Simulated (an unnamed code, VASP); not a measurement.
# Te2Pd (Merenskyite) in two plane-wave programs, part 2 of 2

Aim: how closely do two programs agree when they are given the same cell, functional and k mesh? The cell is taken from a series of runs on this material, whose earlier steps may have relaxed, scaled, displaced or heated it; both programs get it as it stands.

VASP 6.6.1 and the unnamed code.

So far: The starting structure; VASP: zone-centre phonons, PBEsol with D3(BJ).

**3. The unnamed code: zone-centre phonons, PBEsol with D3(BJ)**

Level of this step: the unnamed code beside VASP: Kohn-Sham DFT, plane waves, PBEsol with D3(BJ) (unnamed code).

The unnamed code runs on its PAW soft_1 files.

The same cell, functional, mesh and smearing now go to the unnamed code, which takes its cutoff from its data sets.

Input file input.yaml:

```yaml
crystal:
  lattice:
    - [3.993016417, 0.0, 0.0]
    - [-1.9965082085, 3.4580536549, 0.0]
    - [0.0, 0.0, 4.9434035327]
  atoms:
    - { symbol: Te, position: [0.3333333333, 0.6666666667, 0.2740155416] }
    - { symbol: Te, position: [0.6666666667, 0.3333333333, 0.7259844584] }
    - { symbol: Pd, position: [0.0, 0.0, 0.0] }
kpoints:
  mp_grid: { grid: [16, 16, 10] }
hamiltonian:
  xc: pbesol
  dispersion: d3bj
  pseudopotentials: { kind: paw, paw: { folder: soft_1 }, xc_functional: pbe }
scf:
  occupations: { method: methfessel_paxton, width: 0.2 }
output:
  eigenvalues: true
phonons:
  method: dfpt
  qmesh: [2, 2, 2]
  temperatures: { t_max: 1000, t_step: 50 }
  qpath:
    path:
      - [[0.0, 0.0, 0.0], [0.5, 0.0, 0.0], [0.33333333, 0.33333333, 0.0], [0.0, 0.0, 0.0], [0.0, 0.0, 0.5], [0.5, 0.0, 0.5], [0.33333333, 0.33333333, 0.5], [0.0, 0.0, 0.5]]
      - [[0.5, 0.0, 0.5], [0.5, 0.0, 0.0]]
      - [[0.33333333, 0.33333333, 0.5], [0.33333333, 0.33333333, 0.0]]
    npoints: 10
```

On the command line:

```console
dft run input.yaml --threads 4 --pin off --max-ram 8192MiB --backend cpu --events-out ev --progress --plain --runs-dir out
```

Numbers of over 12 decimals in the logs are rounded to 6 here.

What it wrote:

```text
Warning: phonons: the dynamical matrix that this run interpolates holds no multipole term above the dipole-dipole one, and a site of this crystal is no centre of inversion, so its interpolated transverse optical and acoustic branches and sound speeds can stay off near Gamma, and the density of states and the thermodynamics with them. What a run solves at a wave vector of phonons.qpoints, Gamma apart, where the deck admits one, is free of this, and under fd what a larger phonons.supercell samples
Engine: dft, x86_64-unknown-linux-gnu
Pseudopotentials: kind: paw
Pseudopotential: Te, paw, valence charge 16, recommended cutoff 420 eV (normal), soft_1/Te.paw
Pseudopotential: Pd, paw, valence charge 18, recommended cutoff 420 eV (normal), soft_1/Pd.paw
Functional definition: PBEsol
  exchange = pbesol_x
  correlation = pbesol_c
Crystal: 3 atoms, lattice volume = 68.259 Å³
Basis set: ecut = 420 eV, 1373 PW (Γ), exchange–correlation on 54×54×72 points (8 copies of the dense FFT grid, shifted against one another)
Bands: 30, of which v1, the nominal top of the filled ones, is band 25 counted from 1 (24 counted from 0)
Symmetry: 12 space group operations
k-points: 264 of 2560
Non-local potential: Te, projectors of the file, l = 0: 2, l = 1: 2, l = 2: 2, l = 3: 1
Non-local potential: Pd, projectors of the file, l = 0: 2, l = 1: 2, l = 2: 2, l = 3: 1
PAW form: soft (Blöchl's): semilocal exchange-correlation on the pseudo side does not see the compensation charge
PAW frozen core: Te, regenerated for the run's functional, and the local potential with it (the file was generated under x = pbe(κ = 0.804, μ = 0.219515), c = pbe(β = 0.066725))
PAW frozen core: Pd, regenerated for the run's functional, and the local potential with it (the file was generated under x = pbe(κ = 0.804, μ = 0.219515), c = pbe(β = 0.066725))
PAW one-centre angular grid: Te, 590 points (default); XC on 64 Gauss nodes
PAW one-centre angular grid: Pd, 590 points (default); XC on 64 Gauss nodes
Initial density: superposition of atomic densities (chi_scale 0.1, normalization cell, long waves kept (reshape's long-wave potential 0.00 eV rms))
Initial wavefunctions: pseudopotential atomic-orbital guess
Functional: x = pbesol(κ = 0.804, μ = 0.123457), c = pbesol(β = 0.046)
SCF iter   1: F=—  HF=-20716.693685 eV  |F-HF|=—  |Δ(HF+E_count)|=         —  Δρ=1.70e-1  dr2=3.06e1  ethr=3.10e-3  ⟨swp⟩=7.4  Hψ=36730  notcnv=0
preconditioner: auto → Kerker (q_TF=auto, 2.590 Å⁻¹)  [metal: Δε(μ)=0.010 eV  Ē_g=8.664 eV  σ=0.200 eV  W_gap=0.04  n_scr=22 (ndim 8)  ℏωp=21.1 eV  f_vac=0.001  D(μ)=0.27/eV (n_scr^D=0)]
SCF iter   2: F=—  HF=-20713.427940 eV  |F-HF|=—  |Δ(HF+E_count)|=    3.27e0  S|Δr|=    0.00e0  Δρ=6.94e-2  dr2=6.07e0  ethr=3.10e-3  ⟨swp⟩=3.0  Hψ=18796  notcnv=0  defer=64
SCF iter   3: F=—  HF=-20712.627319 eV  |F-HF|=—  |Δ(HF+E_count)|=   8.01e-1  S|Δr|=    0.00e0  Δρ=1.42e-2  dr2=2.66e-1  ethr=3.10e-3  ⟨swp⟩=2.3  Hψ=12786  notcnv=0  defer=67
SCF iter   4: F=—  HF=-20712.574406 eV  |F-HF|=—  |Δ(HF+E_count)|=   5.29e-2  S|Δr|=    0.00e0  Δρ=2.51e-3  dr2=1.07e-2  ethr=5.33e-4  ⟨swp⟩=1.7  Hψ=11341  notcnv=0  defer=67
SCF iter   5: F=—  HF=-20712.572975 eV  |F-HF|=—  |Δ(HF+E_count)|=   1.43e-3  S|Δr|=    0.00e0  Δρ=7.71e-4  dr2=8.86e-4  ethr=2.14e-5  ⟨swp⟩=1.7  Hψ=9756  notcnv=0  defer=67
SCF iter   6: F=—  HF=-20712.572816 eV  |F-HF|=—  |Δ(HF+E_count)|=   1.60e-4  S|Δr|=    0.00e0  Δρ=2.83e-4  dr2=8.24e-5  ethr=1.77e-6  ⟨swp⟩=3.0  Hψ=15742  notcnv=0  defer=67
SCF iter   7: F=—  HF=-20712.572802 eV  |F-HF|=—  |Δ(HF+E_count)|=   1.36e-5  S|Δr|=    0.00e0  Δρ=8.54e-5  dr2=7.98e-6  ethr=1.65e-7  ⟨swp⟩=2.0  Hψ=13323  notcnv=0  defer=67
SCF iter   8: F=—  HF=-20712.572804 eV  |F-HF|=—  |Δ(HF+E_count)|=   2.25e-6  S|Δr|=    0.00e0  Δρ=3.26e-5  dr2=1.12e-6  ethr=1.60e-8  ⟨swp⟩=2.9  Hψ=14199  notcnv=0  defer=67
SCF iter   9: F=—  HF=-20712.572803 eV  |F-HF|=—  |Δ(HF+E_count)|=   1.79e-6  S|Δr|=    0.00e0  Δρ=9.95e-6  dr2=1.00e-7  ethr=2.23e-9  ⟨swp⟩=2.0  Hψ=10567  notcnv=0  defer=67
SCF iter  10: F=—  HF=-20712.572803 eV  |F-HF|=—  |Δ(HF+E_count)|=   3.44e-9  S|Δr|=    0.00e0  Δρ=3.12e-6  dr2=7.40e-9  ethr=2.01e-10  ⟨swp⟩=2.1  Hψ=11045  notcnv=0  defer=67
SCF iter  11: F=—  HF=-20712.572803 eV  |F-HF|=—  |Δ(HF+E_count)|=  9.46e-11  S|Δr|=    0.00e0  Δρ=7.73e-7  dr2=6.19e-10  ethr=1.48e-11  ⟨swp⟩=2.5  Hψ=12289  notcnv=0  defer=67
SCF iter  12: F=—  HF=-20712.572803 eV  |F-HF|=—  |Δ(HF+E_count)|=  1.16e-10  S|Δr|=    0.00e0  Δρ=3.33e-7  dr2=7.34e-11  ethr=1.24e-12  ⟨swp⟩=2.5  Hψ=14000  notcnv=0  defer=67
SCF iter  13: F=-20712.572803 eV  HF=-20712.572803 eV  |F-HF|=7.28e-12  |Δ(HF+E_count)|=  7.28e-12  S|Δr|=    0.00e0  Δρ=7.09e-8  dr2=3.82e-12  ethr=1.00e-12  ⟨swp⟩=9.2  Hψ=42984  notcnv=0
SCF 1 converged in 13 iterations: F = -20712.572803 eV  dr2 = 3.82e-12
  greatest PAW one-centre occupation: 0.999 electrons in one spin orbital (limit 2), on the Pd atom at site 2 (counted from 0), in its partial waves of l = 0
Initial density: read from a saved state, or passed on in memory by an earlier SCF of this step, an earlier step, the calling program or the single point that the run made first
iter 1 solved again at ethr=1.01e-7 eV; its pass at ethr=3.10e-3 eV (dr2=5.07e-5 eV) is discarded
[...]
SCF iter   4: F=-20712.572803 eV  HF=-20712.572803 eV  |F-HF|=7.28e-12  |Δ(HF+E_count)|=  3.64e-12  S|Δr|=    0.00e0  Δρ=1.24e-7  dr2=8.18e-12  ethr=1.00e-12  ⟨swp⟩=4.6  Hψ=24397  notcnv=0
SCF 2 converged in 4 iterations: F = -20712.572803 eV  dr2 = 8.18e-12
phonons: the bands overlap, so this run is a metal and interpolates without the dipole-dipole term. If the crystal is really an insulator or semiconductor, its LO-TO splitting is missing
NSCF: frozen V_eff on 264 k-points
WARN: eigensolver did not converge (k=8): 1 band(s) unlocked after 20 sweeps at ethr=1.64e-12 eV (storage-precision floor; scheduled 1.00e-12 eV) (lowest unlocked band 29, counted from 0; max residual 3.95e-6 eV among the unlocked bands, 3.95e-6 eV over every band; other slots of this pass that fall short are told together in one closing line; warning suppressed until the next SCF loop or pass starts)
WARN: eigensolver did not converge in 30 slots of this pass, the one above among them; of largest residual over every band (k=18): 1 band(s) unlocked (lowest unlocked band 29, counted from 0; max residual 8.89e-5 eV among the unlocked bands, 8.89e-5 eV over every band); of lowest unlocked band (k=8): band 29
NSCF: frozen V_eff on 690 k-points
DFPT response loops at q = (0, 0, 0) (fractional): preconditioner auto → Kerker (q_TF=auto, 2.590 Å⁻¹) (partly filled bands, converged f_vac=0.003); β = 1.00, the filter's whole step (`scf.mixing.beta` (0.50) is not read by the response loops under this deck's `scf.mixing.preconditioner`; to damp them name `kerker` or `kerker_dos`, under which they read `scf.mixing.beta`, and type it under 1.00, their step now; both keys bind the ground state too); Broyden in place of MSR1
NSCF: frozen V_eff on 1380 k-points
DFPT response loops at q = (0, 0, -0.5) (fractional): mixed as the last ones told, above
NSCF: frozen V_eff on 1380 k-points
DFPT response loops at q = (0, -0.5, 0) (fractional): mixed as the last ones told, above
NSCF: frozen V_eff on 1380 k-points
DFPT response loops at q = (0, -0.5, -0.5) (fractional): mixed as the last ones told, above
SCF converged after 13 iterations
Stability not checked: this state was not tested for a lower state beside it, because cold or Methfessel-Paxton smearing, or corrected tetrahedra, fill the levels in a way that the test cannot read (fill_not_monotonic; see scf.lower_state_search)
Free energy (F): -20712.572803 eV
Harris-Foulkes:  -20712.572803 eV  (|F-HF|=7.28e-12)
Internal energy: -20712.573602 eV  (E = F + TS)
E sigma→0 (E₀):  -20712.573002 eV
Entropy (-TS):   0.000800 eV (0.267 meV/atom)
Fermi energy:    13.993234 eV
--- Per-component energies (eV) ---
  E_band       = -635.404589
  E_kinetic    = 797.514000
  E_local      = -5267.482182  (includes V_loc(G=0)·N_el)
  E_nonlocal   = 507.434213
  E_hartree    = 2462.682627
  E_xc         = -383.867715
  E_vxc        = -382.685995  (∫ρ·V_xc dr)
  E_paw        = -12930.444811  (= ΣΔE_a)
  E_vpaw       = -1215.550216  (= ΣTr[D̂ρ^β])
  E_aug_tail   = 0.000386  (compensation charges beyond the density's cutoff)
  E_ewald      = -5897.859340
  E_disp       = -1.602929  (pairwise vdW)
  E_core_change = 1.052148  (= ΣΔE_core)
  E_smearing   = 0.000800  (= −TS)
  E_closure    = 0.000000  (closes the sum)
  Σ components = -20712.572803   (vs F -20712.572803, Δ=0.00e0)
--- Band table (eV; the first three rows and the last of 264) ---
  k-point 0: bands = [... 21 lower, 11.5405, 13.9253, 13.9253, 14.4508, 14.4508, 15.9066, 16.9760, 19.3690, ... 1 higher]
  k-point 1: bands = [... 21 lower, 11.5555, 13.6968, 13.6968, 14.7120, 14.7120, 15.7143, 16.9763, 19.5555, ... 1 higher]
  k-point 2: bands = [... 21 lower, 11.6041, 13.3611, 13.3611, 15.1275, 15.1437, 15.1437, 17.1922, 19.9167, ... 1 higher]
  k-point 263: bands = [... 21 lower, 10.3568, 10.6883, 11.2333, 11.3417, 16.8818, 16.8858, 20.8601, 21.2966, ... 1 higher]
--- Phonons (Γ-DFPT): 4 representative perturbations + reference (Σ response iterations 12) ---
  ASR residual: 4.622e-5 → 0.000e0 eV/Å²; symmetrization residual: 1.676e-5 eV/Å²
  pairwise dispersion correction: d3bj (s6 = 1.0, s8 = 2.9491, a1 = 0.4466, a2_bohr = 6.1742), with the weights of each atom's references fixed at the reference crystal's, and the forces and stress that the weights' published response gives there kept as a pressure on the atom's counted neighbours (hamiltonian.dispersion)
  ASR residual per site (eV/Å²): 4.62e-5 4.62e-5 2.17e-5
  Γ frequencies (cm⁻¹): 0.00 0.00 0.00 87.98 87.98 149.31 178.66 193.43 193.43
--- Phonons (arbitrary-q DFPT): 4 irreducible q on the 2×2×2 mesh ---
  q = [0.0000, 0.0000, 0.0000] (star 1, of the zone-centre solve; hermiticity 3.24e-6, symmetrization 3.18e-12): -0.00 0.00 0.00 87.98 87.98 149.31 178.66 193.43 193.43
  q = [0.0000, 0.0000, -0.5000] (star 1, 4 solved perturbations in 1908 linear systems a pass and spin channel, the states on 690 of 2560 k-point pairs; hermiticity 4.35e-6, symmetrization 4.52e-12): 58.94 58.94 91.93 110.89 110.89 134.99 183.19 193.46 193.46
  q = [0.0000, -0.5000, 0.0000] (star 3, 6 solved perturbations on 690 of 2560 k-point pairs; hermiticity 1.39e-5, symmetrization 2.04e-13): 85.96 97.95 99.64 103.47 107.09 140.41 175.34 186.52 192.03
  q = [0.0000, -0.5000, -0.5000] (star 3, 6 solved perturbations on 690 of 2560 k-point pairs; hermiticity 1.24e-5, symmetrization 1.64e-13): 57.06 62.22 87.66 102.61 126.92 146.17 178.18 186.96 190.84
  sum rule: each row above includes the acoustic sum rule's correction from the zone centre's row sums; it moved no ω² by more than (0.31 cm⁻¹)²
  mesh force constants: q→R imaginary residual 2.27e-17; ASR residual 4.622e-5 → 0.000e0 eV/Å²; symmetrization residual 1.066e-14 eV/Å²
  interpolated dispersion: 93 rows × 9 modes
  density of states and harmonic sums: on the 18×18×14 q-mesh, interpolated from the force constants of a 2×2×2 supercell (no non-analytic term)
  largest difference from the sums on the solved wave vectors: F 9.03e-2 eV, S 1.23e-4 and C_V 3.23e-5 eV/K
  zero-point energy: 0.070725 eV/cell   skipped modes (ω ≤ 0): 3   left out of the sums: 7.35e-5 of the cell's modes: C_V's classical limit lies that fraction below 3 k_B per atom; for a crystal, a wire or a layer, F and S can be off by more, and a phonons.interpolated_qmesh denser along its periods is the remedy for the sampling
```

The job ended after 22 min (4 threads of Intel Xeon at 2.50GHz (Skylake/Cascade Lake), shared host; peak memory 3.5 GiB).

**4. Side by side**

Known differences besides the potentials themselves: VASP's run holds the zone centre alone; the data sets hold 50 valence electrons in the unnamed code (on its PAW soft_1 files) and 22 in VASP; the cutoff is 420 eV in the unnamed code and 500 eV in VASP; the unnamed code makes its cores anew for this functional, VASP keeps those of its PBE data sets; the unnamed code takes the dispersion share of the force constants at frozen C6 weights, VASP differentiates the full forces; VASP uses finite displacements, the unnamed code perturbation theory. Total energies have different zeros and are not compared.

The two programs side by side:

```csv
quantity,unnamed code,VASP,difference
optical mode 1 to 2 (cm⁻¹),88.0,88.2,-0.26 %
optical mode 3 (cm⁻¹),149.3,149.9,-0.37 %
optical mode 4 (cm⁻¹),178.7,178.7,+0.00 %
optical mode 5 to 6 (cm⁻¹),193.4,193.5,-0.06 %
```

Modes are paired by rising frequency, not by their patterns, so a pair may set unlike modes beside each other; they are those without the splitting of longitudinal modes.

**5. Results**

| Item | Value |
| --- | --- |
| r.m.s. difference of the optical zone-centre modes, each program's sorted by frequency (zone-centre phonons, PBEsol with D3(BJ)) | 0.27 cm⁻¹ |

In words: The r.m.s. difference of the optical zone-centre modes, each program's sorted by frequency is 0.27 cm⁻¹ (zone-centre phonons, PBEsol with D3(BJ)). The data sets hold unlike numbers of valence electrons (50 in the unnamed code and 22 in VASP), so part of the differences may come from the potentials. How closely two codes agree says nothing of how well the functional describes the real material.

[Lines on the potential files, build, host, timing and source positions are cut from VASP's logs without a mark.]

[Logs are printed without paths, hosts, clocks, repeated set-up lines and the standing remarks that a program may print on its own settings, such as how far it seeks lower states.]

[Hosts, paths, dates, database ids (printed as entryN), source tags and the programs' standing remarks are cut or masked in the printed files.]

[VASP runs that did not converge can be left out without a line of their own.]
